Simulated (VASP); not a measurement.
# SnH8N2Cl6 (Fm-3m) in VASP: a series of runs

The runs below take SnH8N2Cl6 through single point, with r2SCAN.

Program: VASP 6.6.1. These are calculated values, not measurements. Logs are shortened: lines on timing, memory, paths and dates and some standing lists are left out, and cuts for length are marked.

## 1. The cell of the first run

It takes space group Fm-3m (No. 225, cubic). The conventional cell has a = 10.052 Å, b = 10.052 Å, c = 10.052 Å, α = 90.00°, β = 90.00°, γ = 90.00°. Within 3.2 Å of Sn (site symmetry m-3m) lie 6 Cl at 2.45 Å. Within 1.4 Å of H (site symmetry 3m) lie 1 N at 1.02 Å. N (site symmetry -43m) has 4 H at 1.02 Å within 1.4 Å. Cl (site symmetry 4mm) has 1 Sn at 2.45 Å and 4 H at 2.80 Å within 3.2 Å.

## 2. Single point, r2SCAN

POSCAR

```
SnH8N2Cl6
1.0
    0.0000000000      5.0260205467      5.0260205467
    5.0260205467      0.0000000000      5.0260205467
    5.0260205467      5.0260205467      0.0000000000
Sn H N Cl
1 8 2 6
Direct
    0.0000000000      0.0000000000      0.0000000000
    0.3088419904      0.3088419904      0.3088419904
    0.9265259713      0.6911580096      0.6911580096
    0.3088419904      0.3088419904      0.0734740287
    0.6911580096      0.9265259713      0.6911580096
    0.0734740287      0.3088419904      0.3088419904
    0.6911580096      0.6911580096      0.6911580096
    0.3088419904      0.0734740287      0.3088419904
    0.6911580096      0.6911580096      0.9265259713
    0.2500000000      0.2500000000      0.2500000000
    0.7500000000      0.7500000000      0.7500000000
    0.2435251651      0.7564748349      0.2435251651
    0.2435251651      0.7564748349      0.7564748349
    0.7564748349      0.2435251651      0.7564748349
    0.7564748349      0.2435251651      0.2435251651
    0.2435251651      0.2435251651      0.7564748349
    0.7564748349      0.7564748349      0.2435251651
```

INCAR.step1

```
PREC = Accurate ; ENCUT = 520
ISMEAR = -1 ; SIGMA = 0.02
LREAL = Auto ; LASPH = T
NELM = 80 ; NBANDS = 51
GGA = PE ; ALGO = Normal
EDIFF = 1E-4 ; LWAVE = T
LCHARG = F
```

INCAR.step2

```
PREC = Accurate ; ENCUT = 520
EDIFF = 1E-6 ; ISMEAR = -1
SIGMA = 0.02 ; LREAL = Auto
LASPH = T ; NELM = 80
ALGO = Normal ; ISIF = 2
LWAVE = F ; LCHARG = F
METAGGA = R2SCAN ; LMIXTAU = T
NBANDS = 51 ; ISTART = 1
```

KPOINTS

```
regular mesh
0
Gamma
  6 6 6
```

Potentials or basis: VASP PAW PBE potentials, release 64 (Sn_d, H, N, Cl).

Launch:

```bash
> cat potpaw_PBE.64/Sn_d/POTCAR potpaw_PBE.64/H/POTCAR potpaw_PBE.64/N/POTCAR potpaw_PBE.64/Cl/POTCAR > POTCAR
> cp INCAR.step1 INCAR
> mpirun -np 1 vasp_std > vasp.out
> cp INCAR.step2 INCAR
> mpirun -np 1 vasp_std > vasp.out
```

OUTCAR:

```text
PREC = Accurate
   ENCUT = 520
   EDIFF = 1E-6
   ISMEAR = -1
   LREAL = Auto
   LASPH = T
   NELM = 80
   ISIF = 2
   METAGGA = R2SCAN
   ISTART = 1

 ion  position               nearest neighbor table
   1  0.000  0.000  0.000-  12 2.45  13 2.45  14 2.45  15 2.45  16 2.45  17 2.45
   2  0.309  0.309  0.309-  10 1.02
   3  0.927  0.691  0.691-  11 1.02
   4  0.309  0.309  0.073-  10 1.02
   5  0.691  0.927  0.691-  11 1.02
   6  0.073  0.309  0.309-  10 1.02
   7  0.691  0.691  0.691-  11 1.02
   8  0.309  0.073  0.309-  10 1.02
   9  0.691  0.691  0.927-  11 1.02
  10  0.250  0.250  0.250-   2 1.02   4 1.02   6 1.02   8 1.02
  11  0.750  0.750  0.750-   7 1.02   5 1.02   3 1.02   9 1.02
  12  0.244  0.756  0.244-   1 2.45
  13  0.244  0.756  0.756-   1 2.45
  14  0.756  0.244  0.756-   1 2.45
  15  0.756  0.244  0.244-   1 2.45
  16  0.244  0.244  0.756-   1 2.45
  17  0.756  0.756  0.244-   1 2.45

  LATTYP: Found a face centered cubic cell.
 ALAT       =    10.0520410934

  Lattice vectors:

 A1 = (   0.0000000000,   5.0260205467,   5.0260205467)
 A2 = (   5.0260205467,   0.0000000000,   5.0260205467)
 A3 = (   5.0260205467,   5.0260205467,   0.0000000000)

Analysis of symmetry for initial positions (statically):
=====================================================================
 Subroutine PRICEL returns:
 Original cell was already a primitive cell.

 Routine SETGRP: Setting up the symmetry group for a
 face centered cubic supercell.

 Subroutine GETGRP returns: Found 48 space group operations
 (whereof 48 operations were pure point group operations)
 out of a pool of 48 trial point group operations.

The static configuration has the point symmetry O_h .

Analysis of symmetry for dynamics (positions and initial velocities):
=====================================================================
 Subroutine PRICEL returns:
 Original cell was already a primitive cell.

 Routine SETGRP: Setting up the symmetry group for a
 face centered cubic supercell.

 Subroutine GETGRP returns: Found 48 space group operations
 (whereof 48 operations were pure point group operations)
 out of a pool of 48 trial point group operations.

The dynamic configuration has the point symmetry O_h .

 Subroutine INISYM returns: Found 48 space group operations
 (whereof 48 operations are pure point group operations),
 and found     1 'primitive' translations

----------------------------------------------------------------------------------------

                                     Primitive cell

  volume of cell :     253.9234

  direct lattice vectors                    reciprocal lattice vectors
     0.000000000  5.026020547  5.026020547    -0.099482283  0.099482283  0.099482283
     5.026020547  0.000000000  5.026020547     0.099482283 -0.099482283  0.099482283
     5.026020547  5.026020547  0.000000000     0.099482283  0.099482283 -0.099482283

  length of vectors
     7.107866422  7.107866422  7.107866422     0.172308369  0.172308369  0.172308369

  position of ions in fractional coordinates (direct lattice)
     0.000000000  0.000000000  0.000000000
     0.308841990  0.308841990  0.308841990
     0.926525971  0.691158010  0.691158010
     0.308841990  0.308841990  0.073474029
     0.691158010  0.926525971  0.691158010
     0.073474029  0.308841990  0.308841990
[... 9 lines left out ...]
     0.243525165  0.243525165  0.756474835
     0.756474835  0.756474835  0.243525165

  ion indices of the primitive-cell ions
   primitive index   ion index
                 1           1
                 2           2
                 3           3
                 4           4
                 5           5
                 6           6
[... 9 lines left out ...]
                16          16
                17          17

----------------------------------------------------------------------------------------

 KPOINTS: regular mesh

Automatic generation of k-mesh.
 Grid dimensions read from file:
 generate k-points for:    6    6    6

 Generating k-lattice:

  Cartesian coordinates                     Fractional coordinates (reciprocal lattice)
    -0.016580381  0.016580381  0.016580381     0.166666667  0.000000000  0.000000000
     0.016580381 -0.016580381  0.016580381     0.000000000  0.166666667  0.000000000
     0.016580381  0.016580381 -0.016580381     0.000000000  0.000000000  0.166666667

  Length of vectors
     0.028718062  0.028718062  0.028718062

  Shift w.r.t. Gamma in fractional coordinates (k-lattice)
     0.000000000  0.000000000  0.000000000

 Subroutine IBZKPT returns following result:
 ===========================================

 Found     16 irreducible k-points:

 Following reciprocal coordinates:
            Coordinates               Weight
  0.000000  0.000000  0.000000      1.000000
  0.166667  0.000000  0.000000      8.000000
  0.333333  0.000000  0.000000      8.000000
  0.500000  0.000000  0.000000      4.000000
  0.166667  0.166667  0.000000      6.000000
  0.333333  0.166667  0.000000     24.000000
[... 8 lines left out ...]
 -0.333333  0.333333  0.166667     24.000000
 -0.333333  0.500000  0.166667     12.000000
   k-points           NKPTS =     16   k-points in BZ     NKDIM =     16   number of bands    NBANDS=     51
   number of dos      NEDOS =    301   number of ions     NIONS =     17
   total plane-waves  NPLWV = 157464
   dimension x,y,z NGX =    54 NGY =   54 NGZ =   54
   dimension x,y,z NGXF=   108 NGYF=  108 NGZF=  108
   ions per type =               1   8   2   6
   NGX,Y,Z   is equivalent  to a cutoff of  12.63, 12.63, 12.63 a.u.
   NGXF,Y,Z  is equivalent  to a cutoff of  25.26, 25.26, 25.26 a.u.
 SYSTEM =  unknown system
   PREC   = accura    normal or accurate (medium, high low for compatibility)
   ISTART =      1    job   : 0-new  1-cont  2-samecut
   ICHARG =      0    charge: 1-file 2-atom 10-const
   ISPIN  =      1    spin polarized calculation?
   LNONCOLLINEAR =      F non collinear calculations
   LSORBIT =      F    spin-orbit coupling
   LASPH  =      T    aspherical Exc in radial PAW
   ENCUT  =  520.0 eV  38.22 Ry    6.18 a.u.  13.22 13.22 13.22*2*pi/ulx,y,z
   NELM   =     80;   NELMIN=  2; NELMDL=  0     # of ELM steps
   EDIFF  = 0.1E-05   stopping-criterion for ELM
   LREAL  =      T    real-space projection
   EDIFFG = 0.1E-04   stopping-criterion for IOM
   NSW    =      0    number of steps for IOM
   IBRION =     -1    ionic relax: 0-MD 1-quasi-New 2-CG
   NFREE  =      0    steps in history (QN), initial steepest desc. (CG)
   ISIF   =      2    stress and relaxation
   ISYM   =      2    0-nonsym 1-usesym 2-fastsym
   POTIM  = 0.5000    time-step for ionic-motion
   TEBEG  =    0.0;   TEEND  =   0.0 temperature during run
   PSTRESS=    0.0 pullay stress
   NELECT =      74.0000    total number of electrons
   NUPDOWN=      -1.0000    fix difference up-down
   EMIN   =  10.00;   EMAX   =-10.00  energy-range for DOS
   EFERMI =   0.00;   METHOD = LEGACY
   ISMEAR =    -1;   SIGMA  =   0.02  broadening in eV -4-tet -1-fermi 0-gaus
   EFERMI_NEDOS =   21; number of points for ismear=-14 and -15
   IALGO  =     38    algorithm
   IMIX   =      4    mixing-type and parameters
     AMIX     =   0.40;   BMIX     =  1.00
     AMIX_MAG =   1.60;   BMIX_MAG =  1.00
  volume/ion in A,a.u.               =      14.94       100.80
  Fermi-wavevector in a.u.,A,eV,Ry     =   1.085387  2.051083 16.028537  1.178064
  Thomas-Fermi vector in A             =   2.221499
   LORBIT       =      0    0 simple, 1 ext, 2 COOP (PROOUT), +10 PAW based schemes
   METAGGA = R2SCAN    functional components
   LHFCALC =     F    Hartree Fock is set to
   AEXX    =    0.0000 exact exchange contribution
   IVDW    =     0    specifies the selected vdW correction
   LEPSILON=     F    determine dielectric tensor
   LRPA    =     F    only Hartree local field effects (RPA)
 non-spin polarized calculation
  energy-cutoff  :      520.00
  volume of cell :      253.92
 maximum number of plane-waves:      6863
 NGX is ok and might be reduce to    54
   NGX = 27   NGY = 27   NGZ = 27

 number of electron      74.0000013 magnetization

 Free energy of the ion-electron system (eV)
  ---------------------------------------------------
  ext. energy  EPLUGINS =         0.00000000
  ---------------------------------------------------
  free energy    TOTEN  =      -121.21141944 eV

  energy without entropy =     -121.21141944  energy(sigma->0) =     -121.21141944

 E-fermi :   0.2626     XC(G=0):  -8.7467

 val. band max:       -0.2530119495   @ k =   0.0000   0.0000   0.0000
 cond. band min:       2.6486014850   @ k =   0.0000   0.0000   0.0000
 fundamental gap:      2.9016134344
 Fermi energy:         0.2626082658

 k-point     1 :       0.0000    0.0000    0.0000
  band No.  band energies     occupation
      1     -21.3190      2.00000
      2     -21.3190      2.00000
      3     -21.1165      2.00000
      4     -21.1165      2.00000
      5     -21.1165      2.00000
      6     -19.2943      2.00000
[... 41 lines left out ...]
     48       8.2122      0.00000
     49       9.4559      0.00000

 k-point     2 :       0.1667    0.0000    0.0000
  band No.  band energies     occupation
      1     -21.3190      2.00000
      2     -21.3190      2.00000
      3     -21.1165      2.00000
      4     -21.1165      2.00000
      5     -21.1165      2.00000
      6     -19.2923      2.00000
[... 41 lines left out ...]
     48       8.4495      0.00000
     49       9.2618      0.00000

 k-point     3 :       0.3333    0.0000    0.0000
  band No.  band energies     occupation
      1     -21.3191      2.00000
      2     -21.3191      2.00000
      3     -21.1165      2.00000
      4     -21.1165      2.00000
      5     -21.1165      2.00000
      6     -19.2873      2.00000
[... 665 lines left out ...]
     48       9.4968      0.00000
     49       9.5550      0.00000

 k-point    16 :      -0.3333    0.5000    0.1667
  band No.  band energies     occupation
      1     -21.3193      2.00000
      2     -21.3190      2.00000
      3     -21.1165      2.00000
      4     -21.1165      2.00000
      5     -21.1165      2.00000
      6     -19.2826      2.00000
[... 41 lines left out ...]
     48       9.5919      0.00000
     49       9.6262      0.00000
 [bands above 49 left out]

------------------------ aborting loop because EDIFF is reached ----------------------------------------

  FORCE on cell =-STRESS in cart. coord.  units (eV):
  Direction    XX          YY          ZZ          XY          YZ          ZX
  --------------------------------------------------------------------------------------
  -------------------------------------------------------------------------------------
  Total       -0.1504094     -0.1504094     -0.1504094      0.0000000      0.0000000     -0.0000000
  in kB       -0.9490365     -0.9490365     -0.9490365      0.0000000      0.0000000     -0.0000000
  external PRESSURE =      -0.9490365 kB  Pullay stress =       0.0000000 kB

 VOLUME and BASIS-vectors are now :
 -----------------------------------------------------------------------------
  energy-cutoff  :      520.00
  volume of cell :      253.92
      direct lattice vectors                 reciprocal lattice vectors
     0.000000000  5.026020547  5.026020547    -0.099482283  0.099482283  0.099482283
     5.026020547  0.000000000  5.026020547     0.099482283 -0.099482283  0.099482283
     5.026020547  5.026020547  0.000000000     0.099482283  0.099482283 -0.099482283

 POSITION                                       TOTAL-FORCE (eV/Angst)
 -----------------------------------------------------------------------------------
      0.00000      0.00000      0.00000         0.000000      0.000000      0.000000
      3.10449      3.10449      3.10449         0.034619      0.034619      0.034619
      6.94755      8.13051      8.13051        -0.034619      0.034619      0.034619
      1.92153      1.92153      3.10449        -0.034619     -0.034619      0.034619
      8.13051      6.94755      8.13051         0.034619     -0.034619      0.034619
      3.10449      1.92153      1.92153         0.034619     -0.034619     -0.034619
[... 9 lines left out ...]
      5.02602      5.02602      2.44792         0.000000      0.000000      0.002228
      5.02602      5.02602      7.60412         0.000000      0.000000     -0.002228
 -----------------------------------------------------------------------------------
    total drift:                                0.000000     -0.000000      0.000000

  FREE ENERGIE OF THE ION-ELECTRON SYSTEM (eV)
  ---------------------------------------------------
  free  energy   TOTEN  =      -121.2114194391 eV

  energy  without entropy=     -121.2114194391  energy(sigma->0) =     -121.21141944
```

It took 12 min on 1 thread of Intel Xeon 6975P-C (Granite Rapids), shared host; peak memory 0.51 GiB.

What came out:

| Property | Result |
| --- | --- |
| Free energy | -121.2114 eV |
| Pressure | -0.1 GPa |
| Largest force | 0.060 eV/Å |
| Band gap on the k mesh | 2.90 eV |

Forces in eV/Å, atoms in the order of the input:
```
Sn   0.000  0.000  0.000
H    0.035  0.035  0.035
H   -0.035  0.035  0.035
H   -0.035 -0.035  0.035
H    0.035 -0.035  0.035
H    0.035 -0.035 -0.035
H   -0.035 -0.035 -0.035
H   -0.035  0.035 -0.035
H    0.035  0.035 -0.035
N    0.000  0.000  0.000
N    0.000  0.000  0.000
Cl   0.000  0.002  0.000
Cl  -0.002  0.000  0.000
Cl   0.000 -0.002  0.000
Cl   0.002  0.000  0.000
Cl   0.000  0.000  0.002
Cl   0.000  0.000 -0.002
```

Levels at points of the mesh, in eV from the valence-band top:
```tsv
k point	band 34	band 35	band 36	band 37	band 38	band 39	band 40	band 41
(0.00, 0.00, 0.00)	-0.48	0.00	0.00	0.00	2.90	5.96	6.98	7.05
(0.50, 0.00, 0.00)	-0.48	-0.30	-0.26	-0.26	3.83	6.82	7.30	7.48
(0.50, 0.50, 0.00)	-0.67	-0.66	-0.66	-0.01	4.09	7.75	8.02	8.02
```

Caveat: the PAW data sets were made with another functional, which shifts forces and pressure a little; spin-orbit coupling is left out, which moves the levels of the heavy elements. r2SCAN opens gaps a little over a GGA but as a rule still falls short of measured ones.

(Continued in part 2 of 2.)
